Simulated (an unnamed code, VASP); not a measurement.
# Cross-check of HfO2 between VASP and the unnamed code, part 2 of 3

One calculation is typed for both programs; each brings its own data sets. How far apart do they land? The cell is taken from a series of runs on this material, whose earlier steps may have relaxed, scaled, displaced or heated it; both programs get it as it stands.

VASP 6.6.1 and the unnamed code.

So far: Starting point; VASP: zone-centre phonons, LDA, pair 1.

## Step 2: VASP: zone-centre phonons, LDA, pair 1 (continued)

Level of this step: LDA; plane waves and PAW (O, Hf_pv) (VASP).

Numbers of over 12 decimals in the logs are rounded to 6 here.

OUTCAR, selected parts (step 2):

```text
ion  position               nearest neighbor table
   1  0.247  0.247  0.247-   3 2.13   3 2.13   3 2.13   3 2.22
   2  0.753  0.753  0.753-   3 2.13   3 2.13   3 2.13   3 2.22
   3  0.000  0.000  0.000-   2 2.13   2 2.13   2 2.13   1 2.13   1 2.13   1 2.13   2 2.22   1 2.22

  LATTYP: Found a trigonal (rhomboedric) cell.
 ALAT       =     3.5945553889
 COS(alpha) =     0.5445569916

 Subroutine GETGRP returns: Found 12 space group operations
 (whereof 12 operations were pure point group operations)

The static configuration has the point symmetry D_3d.

 Found     65 irreducible k-points:

   k-points           NKPTS =     65   k-points in BZ     NKDIM =     65   number of bands    NBANDS=     17

   dimension x,y,z NGX =    30 NGY =   30 NGZ =   30
   dimension x,y,z NGXF=    60 NGYF=   60 NGZF=   60

   ENCUT  =  600.0 eV  44.10 Ry    6.64 a.u.   7.18  7.18  7.18*2*pi/ulx,y,z

   NELECT =      22.0000    total number of electrons

 k-points in reciprocal lattice and weights: Automatic mesh
   0.00000000  0.00000000  0.00000000       0.002
   0.12500000  0.00000000  0.00000000       0.012
   0.25000000  0.00000000  0.00000000       0.012
   0.37500000  0.00000000  0.00000000       0.012
   0.50000000  0.00000000  0.00000000       0.006
   0.12500000  0.12500000  0.00000000       0.012
   0.25000000  0.12500000  0.00000000       0.023
   0.37500000  0.12500000  0.00000000       0.023
   0.50000000  0.12500000  0.00000000       0.023
[...]
-0.37500000  0.50000000  0.37500000       0.012
   0.50000000  0.50000000  0.50000000       0.002

 average (electrostatic) potential at core
       1 -70.1650       2 -70.1650       3 -36.7911

  Total        0.6063902      0.6063902      0.6063902     -0.6859295     -0.6859295     -0.6859295
  in kB       31.7769429     31.7769429     31.7769429    -35.9450777    -35.9450777    -35.9450777
  external PRESSURE =      31.7769429 kB  Pullay stress =       0.0000000 kB

  energy-cutoff  :      600.00
  volume of cell :       30.57
      direct lattice vectors                 reciprocal lattice vectors
     0.114602101  2.540442363  2.540442363    -0.210660616  0.201567681  0.201567681
     2.540442363  0.114602101  2.540442363     0.201567681 -0.210660616  0.201567681
     2.540442363  2.540442363  0.114602101     0.201567681  0.201567681 -0.210660616

 POSITION                                       TOTAL-FORCE (eV/Angst)
 -----------------------------------------------------------------------------------
      1.28175      1.28175      1.28175         0.024061      0.024061      0.024061
      3.91373      3.91373      3.91373        -0.024061     -0.024061     -0.024061
      0.00000      0.00000      0.00000         0.000000      0.000000     -0.000000
 -----------------------------------------------------------------------------------
    total drift:                                0.000000      0.000000     -0.000000

 MACROSCOPIC STATIC DIELECTRIC TENSOR (including local field effects in DFT)
 ------------------------------------------------------
           5.346090    -0.047074    -0.047074
          -0.047074     5.346090    -0.047074
          -0.047074    -0.047074     5.346090
 ------------------------------------------------------

 PIEZOELECTRIC TENSOR (including local field effects)  for field in x, y, z        (C/m^2)
          XX          YY          ZZ          XY          YZ          ZX
  --------------------------------------------------------------------------------
  x     0.00000     0.00000     0.00000     0.00000     0.00000     0.00000
  y     0.00000     0.00000     0.00000     0.00000     0.00000     0.00000
  z     0.00000     0.00000     0.00000     0.00000     0.00000     0.00000

 BORN EFFECTIVE CHARGES (including local field effects) (in |e|, cummulative output)
 ---------------------------------------------------------------------------------
 ion    1
    1    -2.77786     0.04599     0.04599
    2     0.04599    -2.77786     0.04599
    3     0.04599     0.04599    -2.77786
 ion    2
    1    -2.77786     0.04599     0.04599
    2     0.04599    -2.77786     0.04599
    3     0.04599     0.04599    -2.77786
 ion    3
    1     5.55571    -0.09198    -0.09198
    2    -0.09198     5.55571    -0.09198
    3    -0.09198    -0.09198     5.55571

 Eigenvectors and eigenvalues of the dynamical matrix
 ----------------------------------------------------

   1 f  =   18.612875 THz   116.948144 2PiTHz  620.858685 cm-1    76.976632 meV
             X         Y         Z           dx          dy          dz
      1.281755  1.281755  1.281755    -0.407457   -0.150509    0.557966
      3.913732  3.913732  3.913732     0.407457    0.150509   -0.557966
      0.000000  0.000000  0.000000     0.000000    0.000000    0.000000

   2 f  =   18.612875 THz   116.948144 2PiTHz  620.858685 cm-1    76.976632 meV
             X         Y         Z           dx          dy          dz
      1.281755  1.281755  1.281755     0.409039   -0.557387    0.148348
      3.913732  3.913732  3.913732    -0.409039    0.557387   -0.148348
      0.000000  0.000000  0.000000    -0.000000   -0.000000    0.000000

   3 f  =   18.158888 THz   114.095656 2PiTHz  605.715295 cm-1    75.099091 meV
             X         Y         Z           dx          dy          dz
      1.281755  1.281755  1.281755    -0.408248   -0.408248   -0.408248
      3.913732  3.913732  3.913732     0.408248    0.408248    0.408248
      0.000000  0.000000  0.000000    -0.000000    0.000000    0.000000

   4 f  =    8.771466 THz    55.112748 2PiTHz  292.584623 cm-1    36.275854 meV
             X         Y         Z           dx          dy          dz
      1.281755  1.281755  1.281755     0.460417   -0.460417   -0.000000
      3.913732  3.913732  3.913732     0.460417   -0.460417   -0.000000
      0.000000  0.000000  0.000000    -0.275738    0.275738    0.000000

   5 f  =    8.771466 THz    55.112748 2PiTHz  292.584623 cm-1    36.275854 meV
             X         Y         Z           dx          dy          dz
      1.281755  1.281755  1.281755     0.265822    0.265822   -0.531644
      3.913732  3.913732  3.913732     0.265822    0.265822   -0.531644
      0.000000  0.000000  0.000000    -0.159197   -0.159197    0.318395

   6 f  =    6.714821 THz    42.190467 2PiTHz  223.982333 cm-1    27.770257 meV
             X         Y         Z           dx          dy          dz
      1.281755  1.281755  1.281755     0.375983    0.375983    0.375983
      3.913732  3.913732  3.913732     0.375983    0.375983    0.375983
      0.000000  0.000000  0.000000    -0.224960   -0.224960   -0.224960

   7 f/i=    0.000449 THz     0.002822 2PiTHz    0.014980 cm-1     0.001857 meV
             X         Y         Z           dx          dy          dz
      1.281755  1.281755  1.281755    -0.198595    0.191144    0.007451
      3.913732  3.913732  3.913732    -0.198595    0.191144    0.007451
      0.000000  0.000000  0.000000    -0.663213    0.638331    0.024881

   8 f/i=    0.000449 THz     0.002822 2PiTHz    0.014980 cm-1     0.001857 meV
             X         Y         Z           dx          dy          dz
      1.281755  1.281755  1.281755     0.106056    0.118960   -0.225016
      3.913732  3.913732  3.913732     0.106056    0.118960   -0.225016
      0.000000  0.000000  0.000000     0.354176    0.397271   -0.751447

   9 f/i=    0.001917 THz     0.012045 2PiTHz    0.063944 cm-1     0.007928 meV
             X         Y         Z           dx          dy          dz
      1.281755  1.281755  1.281755     0.159071    0.159071    0.159071
      3.913732  3.913732  3.913732     0.159071    0.159071    0.159071
      0.000000  0.000000  0.000000     0.531720    0.531720    0.531720

 MACROSCOPIC STATIC DIELECTRIC TENSOR IONIC CONTRIBUTION
 ------------------------------------------------------
          26.111832     4.015614     4.015614
           4.015614    26.111832     4.015614
           4.015614     4.015614    26.111832
 ------------------------------------------------------

 ELASTIC MODULI CONTR FROM IONIC RELAXATION (kBar)
 Direction    XX          YY          ZZ          XY          YZ          ZX
 --------------------------------------------------------------------------------
 XX         -41.3137    -39.6162    -39.6162     55.0266     23.1397     54.6420
 YY         -39.6162    -41.3137    -39.6162     54.6420     55.0266     23.1397
 ZZ         -39.6162    -39.6162    -41.3137     23.1397     54.6420     55.0266
 XY          55.0266     54.6420     23.1397   -443.3339    148.5080    148.5080
 YZ          23.1397     55.0266     54.6420    148.5080   -443.3339    148.5080
 ZX          54.6420     23.1397     55.0266    148.5080    148.5080   -443.3339
 --------------------------------------------------------------------------------

 PIEZOELECTRIC TENSOR IONIC CONTR  for field in x, y, z        (C/m^2)
          XX          YY          ZZ          XY          YZ          ZX
  --------------------------------------------------------------------------------
  x    -0.00000    -0.00000    -0.00000     0.00000     0.00000    -0.00000
  y     0.00000     0.00000    -0.00000    -0.00000    -0.00000     0.00000
  z    -0.00000    -0.00000    -0.00000     0.00000    -0.00000     0.00000
```

## Step 3: unnamed code: zone-centre phonons, LDA, pair 1

The unnamed code runs on its PAW soft_1 files.

The same cell, functional (in two slightly different forms) and mesh now go to the unnamed code, which takes its cutoff from its data sets.

Contents of input.yaml:

```yaml
crystal:
  lattice:
    - [0.114602101, 2.5404423633, 2.5404423633]
    - [2.5404423633, 0.114602101, 2.5404423633]
    - [2.5404423633, 2.5404423633, 0.114602101]
  atoms:
    - { symbol: O, position: [0.2467054625, 0.2467054625, 0.2467054625] }
    - { symbol: O, position: [0.7532945375, 0.7532945375, 0.7532945375] }
    - { symbol: Hf, position: [0.0, 0.0, 0.0] }
kpoints:
  mp_grid: { grid: [8, 8, 8] }
hamiltonian:
  xc: lda
  pseudopotentials: { kind: paw, paw: { folder: soft_1 }, xc_functional: pbe }
scf:
  occupations: { method: fixed }
output:
  eigenvalues: true
phonons:
  method: dfpt
  dielectric: true
  rigid_motions: translations
```

Command:

```sh
dft run input.yaml --threads 8 --pin off --max-ram 20480MiB --backend cpu --events-out ev --progress --plain --runs-dir out
```

Log:

```text
Engine: dft, aarch64-unknown-linux-gnu
Pseudopotentials: kind: paw
Pseudopotential: O, paw, valence charge 6, recommended cutoff 420 eV (normal), soft_1/O.paw
Pseudopotential: Hf, paw, valence charge 26, recommended cutoff 420 eV (normal), soft_1/Hf.paw
Functional definition: SPW92
  exchange = slater_x
  correlation = pw_c
Crystal: 3 atoms, lattice volume = 30.574 Å³
Basis set: ecut = 420 eV, 575 PW (Γ), exchange–correlation on 50×50×50 points (8 copies of the dense FFT grid, shifted against one another)
Bands: 23, of which v1, the nominal top of the filled ones, is band 19 counted from 1 (18 counted from 0)
Symmetry: 12 space group operations
k-points: 150 of 512 (irreducible under 2 space group operations, time reversal used)
Non-local potential: O, projectors of the file, l = 0: 2, l = 1: 2, l = 2: 1
Non-local potential: Hf, projectors of the file, l = 0: 3, l = 1: 2, l = 2: 2, l = 3: 3
PAW form: soft (Blöchl's): semilocal exchange-correlation on the pseudo side does not see the compensation charge
PAW frozen core: O, regenerated for the run's functional, and the local potential with it (the file was generated under x = pbe(κ = 0.804, μ = 0.219515), c = pbe(β = 0.066725))
PAW frozen core: Hf, regenerated for the run's functional, and the local potential with it (the file was generated under x = pbe(κ = 0.804, μ = 0.219515), c = pbe(β = 0.066725))
PAW one-centre angular grid: O, 110 points (default); XC on 64 Gauss nodes
PAW one-centre angular grid: Hf, 590 points (default); XC on 64 Gauss nodes
Initial density: superposition of atomic densities (chi_scale 0.1, normalization cell, long waves kept (reshape's long-wave potential 0.00 eV rms))
Initial wavefunctions: pseudopotential atomic-orbital guess
Functional: x = slater, c = lda
SCF iter   1: F=—  HF=-16594.273244 eV  |F-HF|=—  |Δ(HF+E_count)|=         —  Δρ=9.14e-2  dr2=1.99e0  ethr=3.10e-3  ⟨swp⟩=4.0  Hψ=11477  notcnv=0  defer=287
preconditioner: auto → none  [insulator: Δε(μ)=3.186 eV  Ē_g=19.521 eV  n_scr=14 (ndim 8)  ℏωp=40.3 eV  f_vac=0.000  ε∞_Penn≈5.3]
SCF iter   2: F=—  HF=-16593.655904 eV  |F-HF|=—  |Δ(HF+E_count)|=   6.17e-1  Δρ=3.58e-2  dr2=3.24e-1  ethr=3.10e-3  ⟨swp⟩=2.2  Hψ=8098  notcnv=0  defer=271
SCF iter   3: F=—  HF=-16593.579502 eV  |F-HF|=—  |Δ(HF+E_count)|=   7.64e-2  Δρ=2.58e-2  dr2=1.13e-1  ethr=8.52e-4  ⟨swp⟩=2.0  Hψ=5999  notcnv=0  defer=300
SCF iter   4: F=—  HF=-16593.555538 eV  |F-HF|=—  |Δ(HF+E_count)|=   2.40e-2  Δρ=5.60e-3  dr2=4.63e-3  ethr=2.97e-4  ⟨swp⟩=2.6  Hψ=6942  notcnv=0  defer=300
SCF iter   5: F=—  HF=-16593.557731 eV  |F-HF|=—  |Δ(HF+E_count)|=   2.19e-3  Δρ=2.65e-3  dr2=7.01e-4  ethr=1.22e-5  ⟨swp⟩=2.0  Hψ=6937  notcnv=0  defer=300
SCF iter   6: F=—  HF=-16593.558048 eV  |F-HF|=—  |Δ(HF+E_count)|=   3.17e-4  Δρ=2.36e-4  dr2=5.52e-6  ethr=1.85e-6  ⟨swp⟩=2.0  Hψ=5700  notcnv=0  defer=300
SCF iter   7: F=—  HF=-16593.558051 eV  |F-HF|=—  |Δ(HF+E_count)|=   3.26e-6  Δρ=2.37e-5  dr2=8.46e-8  ethr=1.45e-8  ⟨swp⟩=2.1  Hψ=5908  notcnv=0  defer=8
SCF iter   8: F=—  HF=-16593.558049 eV  |F-HF|=—  |Δ(HF+E_count)|=   2.18e-6  Δρ=3.54e-6  dr2=2.06e-9  ethr=2.23e-10  ⟨swp⟩=2.1  Hψ=6310  notcnv=0  defer=2
SCF iter   9: F=-16593.558049 eV  HF=-16593.558049 eV  |F-HF|=1.82e-11  |Δ(HF+E_count)|=  6.44e-10  Δρ=5.03e-7  dr2=3.27e-11  ethr=1.00e-12  ⟨swp⟩=7.4  Hψ=26223  notcnv=0
SCF 1 converged in 9 iterations: F = -16593.558049 eV  dr2 = 3.27e-11
  greatest PAW one-centre occupation: 0.999 electrons in one spin orbital (limit 2), on the Hf atom at site 2 (counted from 0), in its partial waves of l = 3
NSCF: frozen V_eff on 5 k-points
DFPT response loops at Γ: preconditioner auto → none (the input reference at scf.mixing.eps_inf says where Resta's filter doesn't serve); β = 0.50; Broyden in place of MSR1
SCF converged after 9 iterations
Free energy (F): -16593.558049 eV
Harris-Foulkes:  -16593.558049 eV  (|F-HF|=1.82e-11)
Internal energy: -16593.558049 eV  (E = F + TS)
E sigma→0 (E₀):  -16593.558049 eV
Fermi energy:    15.664574 eV
--- Per-component energies (eV) ---
  E_band       = 43.209884
  E_kinetic    = 746.292163
  E_local      = -6808.082024  (includes V_loc(G=0)·N_el)
  E_nonlocal   = 187.933554
  E_hartree    = 3258.453912
  E_xc         = -406.548374
  E_vxc        = -437.873609  (∫ρ·V_xc dr)
  E_paw        = -7762.051284  (= ΣΔE_a)
  E_vpaw       = -161.969801  (= ΣTr[D̂ρ^β])
  E_aug_tail   = 0.001657  (compensation charges beyond the density's cutoff)
  E_ewald      = -5812.208584
  E_core_change = 2.650931  (= ΣΔE_core)
  E_smearing   = -0.000000  (= −TS)
  E_closure    = -0.000000  (closes the sum)
  Σ components = -16593.558049   (vs F -16593.558049, Δ=0.00e0)
--- Band table (eV; the first three rows and the last of 150) ---
  k-point 0: bands = [... 15 lower, 9.9105, 14.9701, 14.9701, 15.1252, 19.4970, 19.4970, 21.7870, 26.4696]
  k-point 1: bands = [... 15 lower, 10.4034, 14.4827, 14.6560, 14.7534, 19.8090, 19.8941, 22.3947, 26.1257]
  k-point 2: bands = [... 15 lower, 11.5244, 13.5188, 14.0843, 14.1566, 20.2192, 20.5291, 22.9547, 25.5813]
  k-point 149: bands = [... 15 lower, 12.5540, 12.7609, 13.7246, 13.7246, 20.1940, 20.1940, 22.3631, 24.5682]
--- Phonons (Γ-DFPT): 2 representative perturbations + reference, on 150 of 512 k-points (Σ response iterations 9) ---
  k mesh reduced under 2 symmetry operations, with k and −k counted as one. Each operation leaves every solved perturbation unchanged. A smaller set is not considered because the run solves the response to a homogeneous field
  ASR residual: 2.122e-4 → 0.000e0 eV/Å²; symmetrization residual: 7.344e-7 eV/Å²
  ASR residual per site (eV/Å²): 2.12e-4 2.12e-4 1.52e-4
  Γ frequencies (cm⁻¹): 0.00 0.00 0.00 225.43 293.83 293.83 608.10 622.49 622.49
  ε∞ (high-frequency dielectric tensor):
        5.409846    -0.047192    -0.047192
       -0.047192     5.409846    -0.047192
       -0.047192    -0.047192     5.409846
  ε⁰ (static dielectric tensor: ions relaxed, cell fixed):
       31.639478     3.948421     3.948421
        3.948421    31.639478     3.948421
        3.948421     3.948421    31.639478
  ε⁰ − ε∞ (ionic part):
       26.229632     3.995613     3.995613
        3.995613    26.229632     3.995613
        3.995613     3.995613    26.229632
  softest optical mode at Γ: 225.43 cm⁻¹; the repairs (sum rule, projections) moved no ω² at Γ by more than (1.93 cm⁻¹)²
  Born effective charges Z* (e; rows j = field, columns β = displacement):
    site 0:
        -2.79873    0.04568    0.04568
         0.04568   -2.79873    0.04568
         0.04568    0.04568   -2.79873
    site 1:
        -2.79873    0.04568    0.04568
         0.04568   -2.79873    0.04568
         0.04568    0.04568   -2.79873
    site 2:
         5.59746   -0.09136   -0.09136
        -0.09136    5.59746   -0.09136
        -0.09136   -0.09136    5.59746
  Z* charge neutrality: 1.710e-5 e pre-enforcement
  k-mesh period / interband length: 27.4 Å / 1.37 Å = 20.06 at k = (0.0000, 0.0000, 0.0000), direct gap 4.372 eV — 14 or more, which is no proof of convergence
  optical modes at Γ without the LO–TO term, one row a degenerate level:
      ω (cm⁻¹)  modes    IR ((D/Å)²/amu)
        225.43      1            24.9293
        293.83      2            55.0336
        608.10      1             0.0000
        622.49      2             0.0000
  optical modes at Γ + LO–TO along q̂ = [1.0000, 0.0000, 0.0000]:
      ω (cm⁻¹)  modes    IR ((D/Å)²/amu)
        247.26      1            25.6281
        293.83      1            27.5168
[...]
optical modes at Γ + LO–TO along q̂ = [0.0000, 1.0000, 0.0000]:
      ω (cm⁻¹)  modes    IR ((D/Å)²/amu)
[...]
608.10      1             0.0000
        622.49      2             0.0000
        647.86      1            26.8180
  optical modes at Γ + LO–TO along q̂ = [0.0000, 0.0000, 1.0000]:
      ω (cm⁻¹)  modes    IR ((D/Å)²/amu)
        247.26      1            25.6281
        293.83      1            27.5168
        608.10      1             0.0000
        622.49      2             0.0000
        647.86      1            26.8180
```

Wall time 18 s (8 threads of Arm Neoverse N1, shared host); peak memory 0.72 GiB.

Reading the cycles: dr2 is the Hartree energy of the density residual (eV), the measure of convergence; HF is the Harris–Foulkes estimate of the energy, which meets the free energy F at convergence.

## Step 4: Side by side

Known differences besides the potentials themselves: fixed occupations in the unnamed code, narrow Gaussian smearing in VASP; the data sets hold 38 valence electrons in the unnamed code (on its PAW soft_1 files) and 22 in VASP; the cutoff is 420 eV in the unnamed code and 600 eV in VASP; VASP's log shows a relativistic correction to its local exchange, the unnamed code's none. Total energies have different zeros and are not compared.

Compared:

| quantity | unnamed code | VASP | difference |
| --- | --- | --- | --- |
| ε∞ xx | 5.41 | 5.35 | +1.19 % |
| ε∞ yy | 5.41 | 5.35 | +1.19 % |
| ε∞ zz | 5.41 | 5.35 | +1.19 % |
| Born charge of O1 (mean of the diagonal) (e) | -2.80 | -2.78 | -0.02 |
| Born charge of Hf3 (mean of the diagonal) (e) | 5.60 | 5.56 | +0.04 |
| optical mode 1 (cm⁻¹) | 225.4 | 224.0 | +0.65 % |
| optical mode 2 to 3 (cm⁻¹) | 293.8 | 292.6 | +0.43 % |
| optical mode 4 (cm⁻¹) | 608.1 | 605.7 | +0.39 % |
| optical mode 5 to 6 (cm⁻¹) | 622.5 | 620.9 | +0.26 % |

Modes are paired by rising frequency, not by their patterns, so a pair may set unlike modes beside each other; they are those without the splitting of longitudinal modes.

(Continued in part 3 of 3.)

[Lines on the potential files, build, host, timing and source positions are cut from VASP's logs without a mark.]

[Logs are printed without paths, hosts, clocks, repeated set-up lines and the standing remarks that a program may print on its own settings, such as how far it seeks lower states.]

[Hosts, paths, dates, database ids (printed as entryN), source tags and the programs' standing remarks are cut or masked in the printed files.]

[VASP runs that did not converge can be left out without a line of their own.]
